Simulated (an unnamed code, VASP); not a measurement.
# Cross-check of SnS2 (Berndtite-2T) between VASP and the unnamed code, part 2 of 2

Aim: how closely do two programs agree when they are given the same cell, functional and k mesh? The cell is taken from a series of runs on this material, whose earlier steps may have relaxed, scaled, displaced or heated it; both programs get it as it stands.

VASP 6.6.1 and the unnamed code.

So far: Starting point; VASP: zone-centre phonons, PBE with D3(BJ).

In doubt: the program warns that the response may not be converged on this k-mesh, which bears on the force constants and all frequencies.

**3. The unnamed code: zone-centre phonons, PBE with D3(BJ)**

Level of this step: the unnamed code beside VASP: Kohn-Sham DFT, plane waves, PBE with D3(BJ) (unnamed code).

The unnamed code runs on its PAW soft_1 files.

The same cell, functional and mesh now go to the unnamed code, which takes its cutoff from its data sets.

Contents of input.yaml:

```yaml
crystal:
  lattice:
    - [3.7796289434, 0.0, 0.0]
    - [-1.8898144717, 3.2732546819, 0.0]
    - [0.0, 0.0, 5.6262511618]
  atoms:
    - { symbol: S, position: [0.3333333333, 0.6666666667, 0.2557470836] }
    - { symbol: S, position: [0.6666666667, 0.3333333333, 0.7442529164] }
    - { symbol: Sn, position: [0.0, 0.0, 0.0] }
kpoints:
  mp_grid: { grid: [12, 12, 8] }
hamiltonian:
  xc: pbe
  dispersion: d3bj
  pseudopotentials: { kind: paw, paw: { folder: soft_1 } }
scf:
  occupations: { method: fixed }
output:
  eigenvalues: true
phonons:
  method: dfpt
  dielectric: true
  rigid_motions: translations
```

Launch:

```bash
> dft run input.yaml --threads 4 --pin off --max-ram 10240MiB --backend cpu --events-out ev --progress --plain --runs-dir out
```

Numbers of over 12 decimals in the logs are rounded to 6 here.

What it wrote:

```text
Engine: dft, aarch64-unknown-linux-gnu
Pseudopotentials: kind: paw
Pseudopotential: S, paw, valence charge 6, recommended cutoff 420 eV (normal), soft_1/S.paw
Pseudopotential: Sn, paw, valence charge 14, recommended cutoff 420 eV (normal), soft_1/Sn.paw
Functional definition: PBE
  parameter kappa = 0.804
  parameter beta = 0.066725
  exchange = pbe_x(kappa = kappa, mu = beta*pi^2/3)
  correlation = pbe_c(beta = beta)
Crystal: 3 atoms, lattice volume = 69.606 Å³
Basis set: ecut = 420 eV, 1375 PW (Γ), exchange–correlation on 54×54×80 points (8 copies of the dense FFT grid, shifted against one another)
Bands: 17, of which v1, the nominal top of the filled ones, is band 13 counted from 1 (12 counted from 0)
Symmetry: 12 space group operations
k-points: 320 of 1152 (irreducible under 2 space group operations, time reversal used)
Non-local potential: S, projectors of the file, l = 0: 2, l = 1: 2, l = 2: 1
Non-local potential: Sn, projectors of the file, l = 0: 2, l = 1: 2, l = 2: 2, l = 3: 1
PAW form: soft (Blöchl's): semilocal exchange-correlation on the pseudo side does not see the compensation charge
PAW one-centre angular grid: S, 110 points (default); XC on 64 Gauss nodes
PAW one-centre angular grid: Sn, 590 points (default); XC on 64 Gauss nodes
Initial density: superposition of atomic densities (chi_scale 0.1, normalization cell, long waves kept (reshape's long-wave potential 0.06 eV rms))
Initial wavefunctions: pseudopotential atomic-orbital guess
Functional: x = pbe(κ = 0.804, μ = 0.219515), c = pbe(β = 0.066725)
SCF iter   1: F=—  HF=-7830.591979 eV  |F-HF|=—  |Δ(HF+E_count)|=         —  Δρ=3.11e-2  dr2=7.10e-1  ethr=3.10e-3  ⟨swp⟩=5.0  Hψ=26591  notcnv=0  defer=592
preconditioner: auto → Resta (q_TF=auto, 2.315 Å⁻¹)  ε∞=3.0  [insulator: Δε(μ)=0.883 eV  Ē_g=15.972 eV  n_scr=22 (ndim 8)  ℏωp=22.7 eV  f_vac=0.002  ε∞_Penn≈3.0]
SCF iter   2: F=—  HF=-7830.442696 eV  |F-HF|=—  |Δ(HF+E_count)|=   1.49e-1  Δρ=1.64e-2  dr2=1.71e-1  ethr=2.73e-3  ⟨swp⟩=2.0  Hψ=8423  notcnv=0  defer=487
SCF iter   3: F=—  HF=-7830.424739 eV  |F-HF|=—  |Δ(HF+E_count)|=   1.80e-2  Δρ=2.82e-3  dr2=5.55e-3  ethr=6.57e-4  ⟨swp⟩=2.1  Hψ=7680  notcnv=0  defer=635
SCF iter   4: F=—  HF=-7830.426821 eV  |F-HF|=—  |Δ(HF+E_count)|=   2.08e-3  Δρ=9.04e-4  dr2=1.58e-3  ethr=2.14e-5  ⟨swp⟩=2.9  Hψ=9029  notcnv=0  defer=635
SCF iter   5: F=—  HF=-7830.426605 eV  |F-HF|=—  |Δ(HF+E_count)|=   2.16e-4  Δρ=2.99e-4  dr2=8.15e-5  ethr=6.06e-6  ⟨swp⟩=2.0  Hψ=7696  notcnv=0  defer=635
SCF iter   6: F=—  HF=-7830.426685 eV  |F-HF|=—  |Δ(HF+E_count)|=   7.96e-5  Δρ=1.39e-4  dr2=1.91e-5  ethr=3.14e-7  ⟨swp⟩=2.1  Hψ=10186  notcnv=0  defer=635
SCF iter   7: F=—  HF=-7830.426682 eV  |F-HF|=—  |Δ(HF+E_count)|=   3.51e-6  Δρ=4.97e-5  dr2=3.41e-6  ethr=7.36e-8  ⟨swp⟩=2.0  Hψ=9391  notcnv=0  defer=145
SCF iter   8: F=—  HF=-7830.426683 eV  |F-HF|=—  |Δ(HF+E_count)|=   1.38e-6  Δρ=9.09e-6  dr2=1.05e-7  ethr=1.31e-8  ⟨swp⟩=2.1  Hψ=7517  notcnv=0  defer=12
SCF iter   9: F=—  HF=-7830.426683 eV  |F-HF|=—  |Δ(HF+E_count)|=   2.30e-7  Δρ=1.16e-6  dr2=1.40e-9  ethr=4.03e-10  ⟨swp⟩=2.0  Hψ=7822  notcnv=0  defer=12
SCF iter  10: F=-7830.426683 eV  HF=-7830.426683 eV  |F-HF|=1.16e-10  |Δ(HF+E_count)|=   5.28e-9  Δρ=3.09e-7  dr2=9.22e-11  ethr=1.00e-12  ⟨swp⟩=8.6  Hψ=44130  notcnv=0
SCF 1 converged in 10 iterations: F = -7830.426683 eV  dr2 = 9.22e-11
  greatest PAW one-centre occupation: 0.993 electrons in one spin orbital (limit 2), on the Sn atom at site 2 (counted from 0), in its partial waves of l = 2
DFPT response loops at Γ: preconditioner auto → Resta (q_TF=auto, 2.315 Å⁻¹)  ε∞=8.1 (no band partly filled); β = 1.00, the filter's whole step (`scf.mixing.beta` (0.50) is not read by the response loops at its default; to damp them type it under 1.00, their step now; it binds the ground state too); Broyden in place of MSR1
── the response to a field inside a basis, on 16×16×10 k-points: an SCF that follows is theirs, and a resumed run solves both again ──
Bands: 14, of which v1, the nominal top of the filled ones, is band 13 counted from 1 (12 counted from 0)
k-points: 680 of 2560 (irreducible under 4 space group operations)
Initial density: handed on by an earlier stage of this run
Initial wavefunctions: pseudopotential atomic-orbital guess (no wavefunctions were taken with the density)
Eigensolver: Dense (680 Hₖ)
SCF iter   1: F=—  HF=-7830.418253 eV  |F-HF|=—  |Δ(HF+E_count)|=         —  Δρ=9.72e-5  dr2=1.12e-6  ethr=1.00e-1
preconditioner: auto → Resta (q_TF=auto, 2.315 Å⁻¹)  ε∞=4.0  [insulator: Δε(μ)=0.959 eV  Ē_g=13.154 eV  n_scr=22 (ndim 8)  ℏωp=22.7 eV  f_vac=0.018  ε∞_Penn≈4.0]
SCF iter   2: F=—  HF=-7830.418255 eV  |F-HF|=—  |Δ(HF+E_count)|=   2.89e-6  Δρ=5.19e-5  dr2=3.64e-7  ethr=4.31e-9
SCF iter   3: F=-7830.418257 eV  HF=-7830.418257 eV  |F-HF|=4.67e-9  |Δ(HF+E_count)|=   1.18e-6  Δρ=5.14e-6  dr2=1.29e-8  ethr=1.40e-9
SCF 1 converged in 3 iterations: F = -7830.418257 eV  dr2 = 1.29e-8
DFPT response loops at Γ: preconditioner auto → Resta (q_TF=auto, 2.315 Å⁻¹)  ε∞=7.9 (no band partly filled); β = 1.00, the filter's whole step (`scf.mixing.beta` (0.50) is not read by the response loops at its default; to damp them type it under 1.00, their step now; it binds the ground state too); Broyden in place of MSR1
WARN: field response: inside a basis, on 16×16×10 points, no mesh in reach settles it: take ε∞, Z* and everything formed from them with what they may err, as stated (eps_inf_uncertainty, zstar_uncertainty_e), and compare with field_mesh: kpoints on a denser kpoints.mp_grid
WARN: field response: ε∞ stands inside a basis, on 16×16×10 points; the force constants stand on the 12×12×8 k-mesh, whose period is 11.00 times the interband length at k = (0.0000, 0.0000, 0.0000), direct gap 0.917 eV, under 14: take them and everything formed from them as unconverged, and compare with a denser kpoints.mp_grid
SCF converged after 10 iterations
Free energy (F): -7830.426683 eV
Harris-Foulkes:  -7830.426683 eV  (|F-HF|=1.16e-10)
Internal energy: -7830.426683 eV  (E = F + TS)
E sigma→0 (E₀):  -7830.426683 eV
Fermi energy:    6.681854 eV
--- Per-component energies (eV) ---
  E_band       = -123.493598
  E_kinetic    = 377.488577
  E_local      = -1674.670672  (includes V_loc(G=0)·N_el)
  E_nonlocal   = 214.180497
  E_hartree    = 774.529091
  E_xc         = -301.765727
  E_vxc        = -243.328959  (∫ρ·V_xc dr)
  E_paw        = -5588.883702  (= ΣΔE_a)
  E_vpaw       = -346.221652  (= ΣTr[D̂ρ^β])
  E_aug_tail   = 0.000295  (compensation charges beyond the density's cutoff)
  E_ewald      = -1630.347584
  E_disp       = -0.957457  (pairwise vdW)
  E_smearing   = -0.000000  (= −TS)
  E_closure    = 0.000000  (closes the sum)
  Σ components = -7830.426683   (vs F -7830.426683, Δ=0.00e0)
--- Band table (eV; the first three rows and the last of 320) ---
  k-point 0: bands = [... 9 lower, 5.4710, 5.6604, 5.6604, 6.6819, 7.5984, 9.5437, 11.4075, 11.4075]
  k-point 1: bands = [... 9 lower, 5.4393, 5.7037, 5.7037, 6.2499, 7.9431, 9.5592, 11.3469, 11.3469]
  k-point 2: bands = [... 9 lower, 5.3896, 5.5366, 5.7821, 5.7821, 8.4168, 9.5938, 11.2077, 11.2077]
  k-point 319: bands = [... 9 lower, 2.8327, 3.6116, 5.9942, 6.0529, 8.9182, 11.6148, 12.3074, 12.7233]
--- Phonons (Γ-DFPT): 4 representative perturbations + reference, on 320 of 1152 k-points (Σ response iterations 12) ---
  k mesh reduced under 2 symmetry operations, with k and −k counted as one. Each operation leaves every solved perturbation unchanged. A smaller set is not considered because the run solves the response to a homogeneous field
  ASR residual: 7.669e-5 → 0.000e0 eV/Å²; symmetrization residual: 7.967e-6 eV/Å²
  pairwise dispersion correction: d3bj (s6 = 1.0, s8 = 0.7875, a1 = 0.4289, a2_bohr = 4.4407), with the weights of each atom's references fixed at the reference crystal's, and the forces and stress that the weights' published response gives there kept as a pressure on the atom's counted neighbours (hamiltonian.dispersion)
  ASR residual per site (eV/Å²): 3.39e-5 3.39e-5 7.67e-5
  Γ frequencies (cm⁻¹): 0.00 0.00 0.00 188.25 188.25 210.51 210.51 289.08 310.78
  ε∞ (high-frequency dielectric tensor):
        9.354541     0.000000     0.000000
        0.000000     9.354541    -0.000000
        0.000000    -0.000000     7.861498
  ε⁰ (static dielectric tensor: ions relaxed, cell fixed):
       21.873080     0.000000     0.000000
        0.000000    21.873080     0.000000
        0.000000     0.000000     8.592909
  ε⁰ − ε∞ (ionic part):
       12.518539     0.000000     0.000000
        0.000000    12.518539     0.000000
        0.000000     0.000000     0.731411
  softest optical mode at Γ: 188.25 cm⁻¹; the repairs (sum rule, projections) moved no ω² at Γ by more than (0.95 cm⁻¹)²
  Born effective charges Z* (e; rows j = field, columns β = displacement):
    site 0:
        -2.55571   -0.00000   -0.00000
        -0.00000   -2.55571    0.00000
        -0.00000    0.00000   -1.01985
    site 1:
        -2.55571   -0.00000   -0.00000
        -0.00000   -2.55571    0.00000
        -0.00000    0.00000   -1.01985
    site 2:
         5.11142    0.00000    0.00000
         0.00000    5.11142   -0.00000
         0.00000   -0.00000    2.03971
  Z* charge neutrality: 7.742e-4 e pre-enforcement
  solved inside a basis spanned on kpoints, on 16×16×10 k-points, which do not settle them: ε∞ is read to err by 5.9e-2, Z* by 4.4e-2 e (field_mesh: kpoints solves on kpoints); Z* is corrected for what the basis lacks
  optical modes at Γ without the LO–TO term, one row a degenerate level:
      ω (cm⁻¹)  modes    IR ((D/Å)²/amu)
        188.25      2            28.9562
        210.51      2             0.0000
        289.08      1             0.0000
        310.78      1             2.3055
  optical modes at Γ + LO–TO along q̂ = [1.0000, 0.0000, 0.0000]:
      ω (cm⁻¹)  modes    IR ((D/Å)²/amu)
        188.25      1            14.4781
        210.51      2             0.0000
[...]
optical modes at Γ + LO–TO along q̂ = [0.0000, 1.0000, 0.0000]:
      ω (cm⁻¹)  modes    IR ((D/Å)²/amu)
[...]
210.51      2             0.0000
        287.86      1            14.4781
        289.08      1             0.0000
        310.78      1             2.3055
  optical modes at Γ + LO–TO along q̂ = [0.0000, 0.0000, 1.0000]:
      ω (cm⁻¹)  modes    IR ((D/Å)²/amu)
        188.25      2            28.9562
        210.51      2             0.0000
        289.08      1             0.0000
        324.92      1             2.3055
```

It took 2.5 min on 4 threads of Arm Neoverse V2, shared host; peak memory 2.8 GiB.

**4. Differences**

Known differences besides the potentials themselves: fixed occupations in the unnamed code, narrow Gaussian smearing in VASP; the cutoff is 420 eV in the unnamed code and 500 eV in VASP; the unnamed code takes the dispersion share of the force constants at frozen C6 weights, VASP differentiates the full forces; VASP uses finite displacements, the unnamed code perturbation theory. Total energies have different zeros and are not compared.

Both answers:

| quantity | unnamed code | VASP | difference |
| --- | --- | --- | --- |
| optical mode 1 to 2 (cm⁻¹) | 188.2 | 186.7 | +0.85 % |
| optical mode 3 to 4 (cm⁻¹) | 210.5 | 209.5 | +0.48 % |
| optical mode 5 (cm⁻¹) | 289.1 | 289.3 | -0.09 % |
| optical mode 6 (cm⁻¹) | 310.8 | 311.2 | -0.15 % |

Modes are paired by rising frequency, not by their patterns, so a pair may set unlike modes beside each other; they are those without the splitting of longitudinal modes.

**5. What came out**

```yaml
r_m_s_difference_of_the_optical_zone_centre_modes_each_program_s_sorted_by_frequency_zone_centre_phonons_pbe_with_d3_bj: 1.1 cm⁻¹
difference_in_optical_mode_1_to_2_zone_centre_phonons_pbe_with_d3_bj: +0.8 %
```

In words: The r.m.s. difference of the optical zone-centre modes, each program's sorted by frequency is 1.1 cm⁻¹ (zone-centre phonons, PBE with D3(BJ)). Among the rows given in per cent, the largest difference of the zone-centre phonons, PBE with D3(BJ) pair is in optical mode 1 to 2, +0.8 %. How closely two codes agree says nothing of how well the functional describes the real material.

[Lines on the potential files, build, host, timing and source positions are cut from VASP's logs without a mark.]

[Logs are printed without paths, hosts, clocks, repeated set-up lines and the standing remarks that a program may print on its own settings, such as how far it seeks lower states.]

[Hosts, paths, dates, database ids (printed as entryN), source tags and the programs' standing remarks are cut or masked in the printed files.]

[VASP runs that did not converge can be left out without a line of their own.]
